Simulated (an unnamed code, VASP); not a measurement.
# Cross-check of Cu2O (Cuprite) between VASP and the unnamed code

One calculation is typed for both programs; each brings its own data sets. How far apart do they land? The cell is taken from a series of runs on this material, whose earlier steps may have relaxed, scaled, displaced or heated it; both programs get it as it stands.

Program: the unnamed code. Level of theory: plane waves, with VASP 6.6.1 beside it; LDA. Results are calculated unless marked as measured.

**1. The structure**

Symmetry: Pn-3m, No. 224, cubic system. The conventional cell has a = 4.165 Å, b = 4.165 Å, c = 4.165 Å, α = 90.00°, β = 90.00°, γ = 90.00°. Nearest to Cu lie 2 O at 1.80 Å. O has 4 Cu at 1.80 Å nearest. Farther neighbours and most contacts between anions are not listed.

**2. VASP: zone-centre phonons, LDA**

Second derivatives magnify differences that forces hide, and they need a tight electronic threshold.

Lines of VASP's logs that name or quote its potential files are left out.

File INCAR:

```
SYSTEM = Cu2O
PREC = Accurate
ENCUT = 600
EDIFF = 1E-08
NELM = 120
ISMEAR = 0
SIGMA = 0.01
LREAL = .FALSE.
ALGO = Normal
GGA = CA
NBANDS = 34
LASPH = .TRUE.
LORBIT = 11
LWAVE = .FALSE.
LCHARG = .FALSE.
ISIF = 2
IBRION = 8
GGA_COMPAT = .FALSE.
EFERMI = MIDGAP
KPAR = 2
```

File POSCAR:

```
Cu2O
1.0
    4.1647745181      0.0000000000      0.0000000000
    0.0000000000      4.1647745181      0.0000000000
    0.0000000000      0.0000000000      4.1647745181
Cu O
4 2
Direct
    0.2500000000      0.2500000000      0.2500000000
    0.2500000000      0.7500000000      0.7500000000
    0.7500000000      0.7500000000      0.2500000000
    0.7500000000      0.2500000000      0.7500000000
    0.0000000000      0.0000000000      0.0000000000
    0.5000000000      0.5000000000      0.5000000000
```

File KPOINTS:

```
Automatic mesh
0
Gamma
8 8 8
0 0 0
```

The projector-augmented-wave data sets are Cu and O (LDA family, release 64).

Command:

```sh
$ mpirun -np 2 vasp_std
```

Numbers of over 12 decimals in the logs are rounded to 6 here.

The program printed:

```text
[banner, memory and clock lines left out]
running    2 mpi-ranks, on    1 nodes
 distrk:  each k-point on    1 cores,    2 groups
 distr:  one band on    1 cores,    1 groups

 POSCAR found type information on POSCAR CuO
 POSCAR found :  2 types and       6 ions
 LDA part: xc-table for (Slater(with rela. corr.)+CA(PZ))
 , standard interpolation
 POSCAR, INCAR and KPOINTS ok, starting setup
 FFT: planning ... GRIDC
 FFT: planning ... GRID_SOFT
 FFT: planning ... GRID
 WAVECAR not read
 entering main loop
       N       E                     dE             d eps       ncg     rms          rms(c)
DAV:   1     0.563445468257E+03    0.56345E+03   -0.27842E+04  2388   0.302E+03
DAV:   2     0.654151798098E+02   -0.49803E+03   -0.48305E+03  2390   0.517E+02
DAV:   3    -0.313195788108E+02   -0.96735E+02   -0.92786E+02  3182   0.248E+02
DAV:   4    -0.388011663997E+02   -0.74816E+01   -0.73376E+01  3628   0.755E+01
DAV:   5    -0.389073154028E+02   -0.10615E+00   -0.10585E+00  3370   0.115E+01    0.190E+01
DAV:   6    -0.359240782165E+02    0.29832E+01   -0.64053E+01  3156   0.160E+02    0.123E+01
DAV:   7    -0.325775776892E+02    0.33465E+01   -0.15753E+01  3092   0.991E+01    0.319E+00
DAV:   8    -0.326511277541E+02   -0.73550E-01   -0.18115E+00  3336   0.903E+00    0.164E+00
DAV:   9    -0.326066176118E+02    0.44510E-01   -0.80236E-02  3376   0.432E+00    0.648E-01
DAV:  10    -0.326003959457E+02    0.62217E-02   -0.40734E-02  3246   0.352E+00    0.273E-01
DAV:  11    -0.325989734631E+02    0.14225E-02   -0.78410E-03  3822   0.108E+00    0.665E-02
DAV:  12    -0.325989083213E+02    0.65142E-04   -0.87993E-04  3240   0.318E-01    0.231E-02
DAV:  13    -0.325989166699E+02   -0.83486E-05   -0.15593E-04  3148   0.179E-01    0.129E-02
DAV:  14    -0.325989139153E+02    0.27546E-05   -0.18887E-05  3276   0.988E-02    0.402E-03
DAV:  15    -0.325989137437E+02    0.17159E-06   -0.12739E-06  3692   0.154E-02    0.229E-03
DAV:  16    -0.325989136824E+02    0.61299E-07   -0.28925E-07  3134   0.394E-03    0.648E-04
DAV:  17    -0.325989136777E+02    0.47821E-08   -0.26673E-08  1770   0.185E-03
   1 F= -.32598914E+02 E0= -.32598914E+02  d E =0.000000E+00
 Linear response reoptimize wavefunctions to high precision
DAV:   1    -0.325989136786E+02   -0.90586E-09   -0.31524E-08  2964   0.157E-03
DAV:   2    -0.325989136786E+02   -0.77307E-10   -0.94921E-10  1320   0.320E-04
 Linear response DOF=           2
 Linear response progress:
  Degree of freedom:   1/  2
       N       E                     dE             d eps       ncg     rms          rms(c)
RMM:   1    -0.249765142131E+00   -0.24977E+00   -0.36154E-01 15643   0.766E+00
RMM:   2    -0.243708127843E+00    0.60570E-02   -0.12861E-02 12817   0.146E+00    0.160E-01
RMM:   3    -0.244370842712E+00   -0.66271E-03   -0.40069E-03 15384   0.415E-01    0.102E-01
RMM:   4    -0.244657822579E+00   -0.28698E-03   -0.41479E-04 15306   0.146E-01    0.125E-02
RMM:   5    -0.244627205861E+00    0.30617E-04   -0.49220E-06 15752   0.312E-02    0.655E-03
RMM:   6    -0.244636431465E+00   -0.92256E-05   -0.45705E-06 13564   0.122E-02    0.296E-03
RMM:   7    -0.244635422068E+00    0.10094E-05   -0.18070E-06 13455   0.968E-03    0.115E-03
RMM:   8    -0.244632706146E+00    0.27159E-05   -0.68061E-07 15750   0.416E-03    0.429E-04
RMM:   9    -0.244629780605E+00    0.29255E-05    0.41996E-07 16081   0.161E-03    0.336E-04
RMM:  10    -0.244628583607E+00    0.11970E-05    0.90318E-08 14795   0.604E-04    0.567E-05
RMM:  11    -0.244628529893E+00    0.53714E-07    0.83960E-08 15325   0.456E-04    0.489E-05
RMM:  12    -0.244628493961E+00    0.35932E-07    0.10953E-07 15187   0.359E-04    0.304E-05
RMM:  13    -0.244628476682E+00    0.17279E-07    0.89658E-08 17035   0.314E-04    0.187E-05
RMM:  14    -0.244628448380E+00    0.28303E-07    0.70034E-08 18260   0.307E-04    0.415E-06
RMM:  15    -0.244628463829E+00   -0.15449E-07    0.10130E-07 17136   0.286E-04    0.193E-06
RMM:  16    -0.244628465162E+00   -0.13332E-08    0.87033E-08 18762   0.282E-04    0.104E-06
 first order change of Fermi-energy   0.86540E-04
 force on displaced ion       1 direction 1 : -11.525  -9.880  -9.880
 Linear response progress:
  Degree of freedom:   2/  2
       N       E                     dE             d eps       ncg     rms          rms(c)
RMM:   1    -0.389140340485E+00   -0.38914E+00    0.23997E-01 14829   0.536E+00
RMM:   2    -0.357473252997E+00    0.31667E-01   -0.28202E-02  8421   0.207E+00    0.149E-01
RMM:   3    -0.359723799866E+00   -0.22505E-02   -0.86983E-03 10468   0.596E-01    0.720E-02
RMM:   4    -0.360343778493E+00   -0.61998E-03   -0.10060E-03  9024   0.351E-01    0.857E-02
RMM:   5    -0.360971190982E+00   -0.62741E-03   -0.34584E-04  8978   0.205E-01    0.167E-02
RMM:   6    -0.360986596862E+00   -0.15406E-04   -0.13380E-04 11438   0.625E-02    0.707E-03
RMM:   7    -0.360945892697E+00    0.40704E-04   -0.43504E-06 10321   0.154E-02    0.469E-03
RMM:   8    -0.360953827109E+00   -0.79344E-05   -0.10732E-06 11564   0.707E-03    0.906E-04
RMM:   9    -0.360950395671E+00    0.34314E-05   -0.94311E-08 10940   0.241E-03    0.349E-04
RMM:  10    -0.360947374547E+00    0.30211E-05    0.64312E-08 11522   0.141E-03    0.125E-04
RMM:  11    -0.360947408989E+00   -0.34442E-07    0.12616E-07 10123   0.672E-04    0.902E-05
RMM:  12    -0.360948176338E+00   -0.76735E-06    0.17487E-07 11956   0.586E-04    0.336E-05
RMM:  13    -0.360948183121E+00   -0.67826E-08    0.20432E-07 10542   0.444E-04    0.164E-05
RMM:  14    -0.360948109424E+00    0.73697E-07    0.19176E-07 12724   0.410E-04    0.321E-06
RMM:  15    -0.360948057647E+00    0.51777E-07    0.22778E-07 12707   0.403E-04    0.784E-07
RMM:  16    -0.360948062191E+00   -0.45436E-08    0.22978E-07 12885   0.395E-04    0.437E-07
RMM:  17    -0.360948062606E+00   -0.41560E-09    0.23517E-07 10497   0.396E-04    0.136E-07
RMM:  18    -0.360948062432E+00    0.17435E-09    0.23159E-07  9713   0.396E-04    0.195E-08
 first order change of Fermi-energy   0.15820E-03
 force on displaced ion       5 direction 1 : -20.700   0.000   0.000
 Linear response finished
```

Hardware: 2 MPI ranks of Intel Xeon Platinum 8488C (Sapphire Rapids), shared host.

From OUTCAR (step 2):

```text
ion  position               nearest neighbor table
   1  0.250  0.250  0.250-   5 1.80   6 1.80
   2  0.250  0.750  0.750-   5 1.80   6 1.80
   3  0.750  0.750  0.250-   5 1.80   6 1.80
   4  0.750  0.250  0.750-   5 1.80   6 1.80
   5  0.000  0.000  0.000-   1 1.80   2 1.80   3 1.80   4 1.80
   6  0.500  0.500  0.500-   1 1.80   2 1.80   3 1.80   4 1.80

  LATTYP: Found a simple cubic cell.
 ALAT       =     4.1647745181

 Subroutine GETGRP returns: Found 48 space group operations
 (whereof 24 operations were pure point group operations)

The static configuration has the point symmetry T_d .
 The point group associated with its full space group is O_h .

 Found     35 irreducible k-points:

   k-points           NKPTS =     35   k-points in BZ     NKDIM =     35   number of bands    NBANDS=     34

   dimension x,y,z NGX =    36 NGY =   36 NGZ =   36
   dimension x,y,z NGXF=    72 NGYF=   72 NGZF=   72

   ENCUT  =  600.0 eV  44.10 Ry    6.64 a.u.   8.32  8.32  8.32*2*pi/ulx,y,z

   NELECT =      56.0000    total number of electrons

 k-points in reciprocal lattice and weights: Automatic mesh
   0.00000000  0.00000000  0.00000000       0.002
   0.12500000  0.00000000  0.00000000       0.012
   0.25000000  0.00000000  0.00000000       0.012
   0.37500000  0.00000000  0.00000000       0.012
   0.50000000  0.00000000  0.00000000       0.006
   0.12500000  0.12500000  0.00000000       0.023
   0.25000000  0.12500000  0.00000000       0.047
   0.37500000  0.12500000  0.00000000       0.047
   0.50000000  0.12500000  0.00000000       0.023
[...]
0.50000000  0.50000000  0.37500000       0.012
   0.50000000  0.50000000  0.50000000       0.002

 average (electrostatic) potential at core
       1 -66.4462       2 -66.4462       3 -66.4462       4 -66.4462       5 -72.6331
       6 -72.6331

  Total        0.6179907      0.6179907      0.6179907     -0.0000000     -0.0000000     -0.0000000
  in kB       13.7062316     13.7062316     13.7062316     -0.0000000     -0.0000000     -0.0000000
  external PRESSURE =      13.7062316 kB  Pullay stress =       0.0000000 kB

  energy-cutoff  :      600.00
  volume of cell :       72.24
[...]
1.04119      3.12358      3.12358         0.000000      0.000000     -0.000000
      3.12358      3.12358      1.04119         0.000000      0.000000      0.000000
      3.12358      1.04119      3.12358         0.000000     -0.000000      0.000000
      0.00000      0.00000      0.00000        -0.000000     -0.000000     -0.000000
      2.08239      2.08239      2.08239        -0.000000     -0.000000     -0.000000
 -----------------------------------------------------------------------------------
    total drift:                                0.000000      0.000000      0.000000

 Eigenvectors and eigenvalues of the dynamical matrix
 ----------------------------------------------------

   1 f  =   21.018960 THz   132.066018 2PiTHz  701.117024 cm-1    86.927393 meV
             X         Y         Z           dx          dy          dz
      1.041194  1.041194  1.041194     0.080017    0.053221    0.062010
      1.041194  3.123581  3.123581     0.198255   -0.189037   -0.180248
      3.123581  3.123581  1.041194     0.080017    0.053221   -0.062010
      3.123581  1.041194  3.123581     0.198255   -0.189037    0.180248
      0.000000  0.000000  0.000000    -0.553536    0.270164   -0.000000
      2.082387  2.082387  2.082387    -0.553536    0.270164   -0.000000

   2 f  =   21.018960 THz   132.066018 2PiTHz  701.117024 cm-1    86.927393 meV
             X         Y         Z           dx          dy          dz
      1.041194  1.041194  1.041194    -0.189037   -0.198255   -0.180248
      1.041194  3.123581  3.123581     0.053221   -0.080017   -0.062010
      3.123581  3.123581  1.041194    -0.189037   -0.198255    0.180248
      3.123581  1.041194  3.123581     0.053221   -0.080017    0.062010
      0.000000  0.000000  0.000000     0.270164    0.553536    0.000000
      2.082387  2.082387  2.082387     0.270164    0.553536   -0.000000

   3 f  =   21.018960 THz   132.066018 2PiTHz  701.117024 cm-1    86.927393 meV
             X         Y         Z           dx          dy          dz
      1.041194  1.041194  1.041194    -0.134786   -0.134786   -0.154823
      1.041194  3.123581  3.123581     0.134786   -0.134786   -0.154823
      3.123581  3.123581  1.041194     0.134786    0.134786   -0.154823
      3.123581  1.041194  3.123581    -0.134786    0.134786   -0.154823
      0.000000  0.000000  0.000000    -0.000000    0.000000    0.615946
      2.082387  2.082387  2.082387    -0.000000    0.000000    0.615946

   4 f  =   17.162972 THz   107.838133 2PiTHz  572.495117 cm-1    70.980316 meV
             X         Y         Z           dx          dy          dz
      1.041194  1.041194  1.041194     0.000000    0.000000    0.000000
      1.041194  3.123581  3.123581     0.000000   -0.000000    0.000000
      3.123581  3.123581  1.041194     0.000000    0.000000   -0.000000
      3.123581  1.041194  3.123581     0.000000   -0.000000    0.000000
      0.000000  0.000000  0.000000    -0.259317    0.561081   -0.343428
      2.082387  2.082387  2.082387     0.259317   -0.561081    0.343428

   5 f  =   17.162972 THz   107.838133 2PiTHz  572.495117 cm-1    70.980316 meV
             X         Y         Z           dx          dy          dz
      1.041194  1.041194  1.041194    -0.000000   -0.000000   -0.000000
      1.041194  3.123581  3.123581     0.000000   -0.000000   -0.000000
      3.123581  3.123581  1.041194    -0.000000    0.000000    0.000000
      3.123581  1.041194  3.123581     0.000000    0.000000   -0.000000
      0.000000  0.000000  0.000000    -0.093377   -0.396805   -0.577777
      2.082387  2.082387  2.082387     0.093377    0.396805    0.577777

   6 f  =   17.162972 THz   107.838133 2PiTHz  572.495117 cm-1    70.980316 meV
             X         Y         Z           dx          dy          dz
      1.041194  1.041194  1.041194    -0.000000    0.000000   -0.000000
      1.041194  3.123581  3.123581    -0.000000    0.000000    0.000000
      3.123581  3.123581  1.041194    -0.000000   -0.000000   -0.000000
      3.123581  1.041194  3.123581    -0.000000   -0.000000   -0.000000
      0.000000  0.000000  0.000000     0.651180    0.166537   -0.219614
      2.082387  2.082387  2.082387    -0.651180   -0.166537    0.219614

   7 f  =   11.619533 THz    73.007681 2PiTHz  387.585913 cm-1    48.054507 meV
             X         Y         Z           dx          dy          dz
      1.041194  1.041194  1.041194    -0.288675   -0.288675   -0.288675
      1.041194  3.123581  3.123581    -0.288675    0.288675    0.288675
      3.123581  3.123581  1.041194     0.288675    0.288675   -0.288675
      3.123581  1.041194  3.123581     0.288675   -0.288675    0.288675
      0.000000  0.000000  0.000000     0.000000   -0.000000    0.000000
      2.082387  2.082387  2.082387     0.000000    0.000000    0.000000

   8 f  =    4.500808 THz    28.279412 2PiTHz  150.130804 cm-1    18.613839 meV
             X         Y         Z           dx          dy          dz
      1.041194  1.041194  1.041194     0.128969   -0.350772   -0.227765
      1.041194  3.123581  3.123581    -0.001779    0.279956    0.402963
      3.123581  3.123581  1.041194     0.165960   -0.313781    0.235224
      3.123581  1.041194  3.123581    -0.038770    0.316947   -0.395504
      0.000000  0.000000  0.000000    -0.244071    0.064909   -0.014314
      2.082387  2.082387  2.082387    -0.244071    0.064909   -0.014314

   9 f  =    4.500808 THz    28.279412 2PiTHz  150.130804 cm-1    18.613839 meV
             X         Y         Z           dx          dy          dz
      1.041194  1.041194  1.041194    -0.340891   -0.307852    0.070507
      1.041194  3.123581  3.123581     0.334395   -0.340062    0.038296
      3.123581  3.123581  1.041194     0.311617    0.344656    0.061075
      3.123581  1.041194  3.123581    -0.318112    0.312445    0.093286
      0.000000  0.000000  0.000000     0.012465   -0.008815   -0.252499
      2.082387  2.082387  2.082387     0.012465   -0.008815   -0.252499

  10 f  =    4.500808 THz    28.279412 2PiTHz  150.130804 cm-1    18.613839 meV
             X         Y         Z           dx          dy          dz
      1.041194  1.041194  1.041194    -0.291832   -0.013842   -0.401444
      1.041194  3.123581  3.123581     0.325856    0.154880   -0.232722
      3.123581  3.123581  1.041194    -0.305545   -0.027554    0.398679
      3.123581  1.041194  3.123581     0.339569    0.141167    0.229957
      0.000000  0.000000  0.000000    -0.065290   -0.244332    0.005306
      2.082387  2.082387  2.082387    -0.065290   -0.244332    0.005306

  11 f  =    2.542090 THz    15.972422 2PiTHz   84.794993 cm-1    10.513235 meV
             X         Y         Z           dx          dy          dz
      1.041194  1.041194  1.041194    -0.402398    0.260837    0.141561
      1.041194  3.123581  3.123581    -0.402398   -0.260837   -0.141561
      3.123581  3.123581  1.041194     0.402398   -0.260837    0.141561
      3.123581  1.041194  3.123581     0.402398    0.260837   -0.141561
      0.000000  0.000000  0.000000    -0.000000   -0.000000    0.000000
      2.082387  2.082387  2.082387    -0.000000   -0.000000    0.000000

  12 f  =    2.542090 THz    15.972422 2PiTHz   84.794993 cm-1    10.513235 meV
             X         Y         Z           dx          dy          dz
      1.041194  1.041194  1.041194     0.068864    0.314055   -0.382919
      1.041194  3.123581  3.123581     0.068864   -0.314055    0.382919
      3.123581  3.123581  1.041194    -0.068864   -0.314055   -0.382919
      3.123581  1.041194  3.123581    -0.068864    0.314055    0.382919
      0.000000  0.000000  0.000000     0.000000    0.000000   -0.000000
      2.082387  2.082387  2.082387     0.000000    0.000000   -0.000000

  13 f  =    1.936425 THz    12.166919 2PiTHz   64.592194 cm-1     8.008408 meV
             X         Y         Z           dx          dy          dz
      1.041194  1.041194  1.041194     0.135042   -0.085652   -0.049390
      1.041194  3.123581  3.123581    -0.135042   -0.454182    0.319140
      3.123581  3.123581  1.041194    -0.404792    0.454182    0.049390
      3.123581  1.041194  3.123581     0.404792    0.085652   -0.319140
      0.000000  0.000000  0.000000     0.000000    0.000000    0.000000
      2.082387  2.082387  2.082387    -0.000000    0.000000    0.000000
    [... 43 further lines ...]
      0.000000  0.000000  0.000000     0.226883   -0.071728   -0.000277
      2.082387  2.082387  2.082387     0.226883   -0.071728   -0.000277

 ELASTIC MODULI CONTR FROM IONIC RELAXATION (kBar)
 Direction    XX          YY          ZZ          XY          YZ          ZX
 --------------------------------------------------------------------------------
 XX          -0.0000      0.0000      0.0000      0.0000     -0.0000     -0.0000
 YY           0.0000     -0.0000      0.0000      0.0000      0.0000      0.0000
 ZZ           0.0000      0.0000     -0.0000     -0.0000      0.0000      0.0000
 XY          -0.0000      0.0000     -0.0000   -867.7638     -0.0000     -0.0000
 YZ          -0.0000      0.0000      0.0000     -0.0000   -867.7638     -0.0000
 ZX          -0.0000      0.0000      0.0000     -0.0000     -0.0000   -867.7638
 --------------------------------------------------------------------------------
```

This run has no spin polarisation, so a moment on Cu, if there is one, isn't seen.

[end of part 1 of 2]

[Lines on the potential files, build, host, timing and source positions are cut from VASP's logs without a mark.]

[Logs are printed without paths, hosts, clocks, repeated set-up lines and the standing remarks that a program may print on its own settings, such as how far it seeks lower states.]

[Hosts, paths, dates, database ids (printed as entryN), source tags and the programs' standing remarks are cut or masked in the printed files.]

[VASP runs that did not converge can be left out without a line of their own.]
